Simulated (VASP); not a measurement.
# GaN with LDA: from relaxation to properties, part 3 of 8

How well does LDA reproduce what experiment finds for GaN? The cell is relaxed first, and properties follow on it. The start is a cell from a database of measured crystal structures.

VASP 6.6.1, plane waves and PAW; the level of theory is named at each step.

So far, gap on the k-mesh (eV): step 2 (full relaxation (LDA)) 2.11. The relaxed cell has a = 3.157, c = 5.148 Å (conventional setting).

The database entry behind the starting cell differs from later determinations by our own check (about 0.3 % short, ideal inner coordinate), so it need not match the best structure at ambient conditions.

### 6. Total and projected DOS (LDA)

Level of this step: LDA; plane waves and PAW (Ga_d, N) (VASP).

A density of states needs more k-points than a total energy; ISMEAR = -5 takes tetrahedra, and LORBIT projects the states on the PAW spheres. The mesh is finer than in the run before.

File INCAR:

```
SYSTEM = GaN
PREC = Accurate
ENCUT = 520
EDIFF = 1E-06
NELM = 100
ISMEAR = -5
SIGMA = 0.05
LREAL = .FALSE.
ALGO = Normal
GGA = CA
NBANDS = 32
LORBIT = 11
LWAVE = .FALSE.
LCHARG = .FALSE.
KPAR = 4
NEDOS = 2001
```

File POSCAR:

```
GaN
1.0
    3.1572096375      0.0000000000      0.0000000000
   -1.5786048187      2.7342237511      0.0000000000
    0.0000000000      0.0000000000      5.1484463603
Ga N
2 2
Direct
    0.3333333333      0.6666666667      0.9993965707
    0.6666666667      0.3333333333      0.4993965707
    0.3333333333      0.6666666667      0.3756034293
    0.6666666667      0.3333333333      0.8756034293
```

File KPOINTS:

```
Automatic mesh
0
Gamma
14 14 8
0 0 0
```

PAW data sets: Ga_d and N (LDA family, release 64).

Run with:

```
$ mpirun -np 4 vasp_std
```

What it wrote:

```text
[... set-up lines as in an earlier step ...]
 entering main loop
       N       E                     dE             d eps       ncg     rms          rms(c)
DAV:   1     0.292317034741E+03    0.29232E+03   -0.16270E+04  9496   0.210E+03
DAV:   2     0.858593841844E+01   -0.28373E+03   -0.26023E+03  7768   0.494E+02
DAV:   3    -0.308770266476E+02   -0.39463E+02   -0.38814E+02  9104   0.127E+02
DAV:   4    -0.320426353942E+02   -0.11656E+01   -0.11643E+01  8768   0.241E+01
DAV:   5    -0.320595251228E+02   -0.16890E-01   -0.16889E-01  9424   0.294E+00    0.108E+01
DAV:   6    -0.279682572875E+02    0.40913E+01   -0.70069E+00 12744   0.412E+01    0.327E+00
DAV:   7    -0.279713055311E+02   -0.30482E-02   -0.10104E+00  8408   0.684E+00    0.255E+00
DAV:   8    -0.279326223240E+02    0.38683E-01   -0.20330E-01 11488   0.351E+00    0.151E+00
DAV:   9    -0.279104049853E+02    0.22217E-01   -0.41769E-02 11872   0.276E+00    0.429E-01
DAV:  10    -0.279111388221E+02   -0.73384E-03   -0.52656E-03  9536   0.500E-01    0.238E-01
DAV:  11    -0.279108324614E+02    0.30636E-03   -0.10014E-03 12480   0.563E-01    0.101E-01
DAV:  12    -0.279108460144E+02   -0.13553E-04   -0.15751E-04  8392   0.659E-02    0.110E-01
DAV:  13    -0.279108816083E+02   -0.35594E-04   -0.18986E-05  9576   0.412E-02    0.164E-01
DAV:  14    -0.279111485670E+02   -0.26696E-03   -0.25762E-04 10272   0.120E-01    0.375E-01
DAV:  15    -0.279109608830E+02    0.18768E-03   -0.84172E-05  9760   0.772E-02    0.251E-01
DAV:  16    -0.279108329897E+02    0.12789E-03   -0.22442E-04  9984   0.104E-01    0.439E-02
DAV:  17    -0.279108314147E+02    0.15750E-05   -0.29834E-05 10560   0.293E-02    0.112E-02
DAV:  18    -0.279108315749E+02   -0.16023E-06   -0.63866E-07  4720   0.514E-03
   1 F= -.27910832E+02 E0= -.27910832E+02  d E =0.000000E+00
```

Run time: 81 s. Hardware: 4 MPI ranks of AMD EPYC 7R43, shared host; peak memory 0.8 GiB.

Parts of OUTCAR (step 6):

```text
   k-points           NKPTS =    120   k-points in BZ     NKDIM =    120   number of bands    NBANDS=     32

   NELECT =      36.0000    total number of electrons

 E-fermi :   5.3958

 k-point     1 :       0.0000    0.0000    0.0000
  band No.  band energies     occupation
    ...
     14       4.3031      2.00000
     15       4.3031      2.00000
     16       5.3234      2.00000
     17       5.3805      2.00000
     18       5.3805      2.00000
     19       7.4878      0.00000
     20       9.7313      0.00000
     21      14.5628      0.00000
     22      15.2529      0.00000
     23      15.2529      0.00000
    ...

  Total        0.0066632      0.0066632      0.0108220      0.0000000      0.0000000      0.0000000
  in kB        0.2402048      0.2402048      0.3901258      0.0000000      0.0000000      0.0000000
  external PRESSURE =       0.2901785 kB  Pullay stress =       0.0000000 kB

 POSITION                                       TOTAL-FORCE (eV/Angst)
 -----------------------------------------------------------------------------------
     -0.00000      1.82282      5.14534        -0.000000      0.000000     -0.009969
      1.57860      0.91141      2.57112         0.000000     -0.000000     -0.009969
     -0.00000      1.82282      1.93377         0.000000      0.000000      0.009969
      1.57860      0.91141      4.50800        -0.000000      0.000000      0.009969
 -----------------------------------------------------------------------------------
    total drift:                               -0.000001     -0.000001      0.000685

  FREE ENERGIE OF THE ION-ELECTRON SYSTEM (eV)
  ---------------------------------------------------
  free  energy   TOTEN  =       -27.9108315749 eV

  energy  without entropy=      -27.9108315749  energy(sigma->0) =      -27.91083157

[... 8 parts as in an earlier step ...]

[... 8 further parts left out ...]
```

This step gave:

```
irreducible k-points : 120
Fermi energy         : 5.396 eV
pressure             : 0.02902 GPa
```

The density of states has structure finer than the step of the table below, so its rows give means over 0.5 eV, whole bins alone (the curve runs from -12.0 to 10.0 eV). Peaks (eV: height): total -11.26: 3.17, -1.55: 3.90, 8.16: 4.18, 9.83: 3.40; N p -6.14: 0.738, -1.55: 1.99, 8.16: 1.20; Ga p -1.55: 0.612, 5.33: 0.312, 8.16: 0.461, 9.83: 0.922; Ga d -11.26: 1.52, -1.55: 0.270, 7.98: 0.297, 9.66: 0.298; Ga s -6.14: 0.889, 6.04: 0.292, 8.16: 0.929, 9.66: 0.192.

States under -12.0 eV and over 10.0 eV are left out. Table of density of states by energy, zero at the valence-band top; means over each step; values in states/eV/cell:

```tsv
energy (eV)	total	N p	Ga p	Ga d	Ga s	N s
-11.5	2.48	0.0116	0.135	1.24	0.0667	0.695
-11.0	0.686	0.00185	0.0428	0.329	0.00605	0.216
-10.5	0	0	0	0	0	0
-10.0	0	0	0	0	0	0
-9.5	0	0	0	0	0	0
-9.0	0	0	0	0	0	0
-8.5	0	0	0	0	0	0
-8.0	0	0	0	0	0	0
-7.5	0.00297	7.6e-4	3.4e-4	3.2e-5	7.2e-4	3.2e-5
-7.0	0.316	0.0819	0.0249	0.00798	0.0925	0.00317
-6.5	1.84	0.492	0.111	0.0549	0.592	0.0283
-6.0	2.01	0.547	0.119	0.0754	0.626	0.0624
-5.5	1.32	0.367	0.104	0.0703	0.327	0.0781
-5.0	0.988	0.287	0.114	0.0573	0.162	0.0642
-4.5	1.13	0.364	0.168	0.0578	0.131	0.0475
-4.0	1.36	0.467	0.214	0.0725	0.125	0.0477
-3.5	1.60	0.599	0.276	0.0836	0.100	0.0402
-3.0	1.86	0.758	0.335	0.0958	0.0816	0.0330
-2.5	2.29	1.01	0.404	0.130	0.0671	0.0279
-2.0	2.77	1.32	0.461	0.180	0.0531	0.0224
-1.5	3.31	1.69	0.508	0.239	0.0332	0.0155
-1.0	1.98	1.07	0.252	0.179	0.0114	0.00663
-0.5	1.01	0.581	0.0928	0.112	0.00226	0.00194
0.0	0.182	0.110	0.0113	0.0232	6.4e-5	6.6e-5
0.5	0	0	0	0	0	0
1.0	0	0	0	0	0	0
1.5	0	0	0	0	0	0
2.0	2.5e-4	1.2e-5	0	0	5.5e-5	7.7e-5
2.5	0.0195	0.00219	2.9e-4	4.4e-5	0.00387	0.00597
3.0	0.0582	0.00934	0.00175	4.4e-4	0.0102	0.0159
3.5	0.116	0.0225	0.00547	0.00105	0.0185	0.0284
4.0	0.249	0.0452	0.0203	0.00420	0.0364	0.0511
4.5	1.11	0.128	0.146	0.0495	0.162	0.167
5.0	1.70	0.207	0.241	0.100	0.236	0.204
5.5	2.05	0.273	0.294	0.162	0.254	0.177
6.0	1.60	0.243	0.213	0.116	0.257	0.126
6.5	1.09	0.220	0.124	0.0822	0.162	0.0640
7.0	1.07	0.256	0.107	0.0811	0.193	0.0437
7.5	2.08	0.480	0.245	0.173	0.401	0.0471
8.0	3.33	0.881	0.396	0.246	0.713	0.0389
8.5	1.25	0.365	0.177	0.0784	0.212	0.00904
9.0	0.895	0.250	0.164	0.0586	0.0936	0.00874
9.5	2.28	0.497	0.523	0.206	0.158	0.0212
```

The gap on this mesh is 2.11 eV. In the top eV of the valence band the largest shares in the PAW spheres are N p 57 %, Ga d 11 % and Ga p 10 %; in the lowest eV of the conduction band, N s 29 %, Ga s 19 % and N p 14 %. The rest lies in smaller channels or between the spheres.

(Continued in part 4 of 8.)

[Lines on the potential files, build, host, timing and source positions are cut from VASP's logs without a mark.]

[Logs are printed without paths, hosts, clocks, repeated set-up lines and the standing remarks that a program may print on its own settings, such as how far it seeks lower states.]

[Hosts, paths, dates, database ids (printed as entryN), source tags and the programs' standing remarks are cut or masked in the printed files.]

[A measured line is paired with the nearest computed mode of its activity, which favours agreement.]

[In band tables of VASP the shares of atoms and orbitals are scaled to a sum of 1 inside the atoms' spheres.]
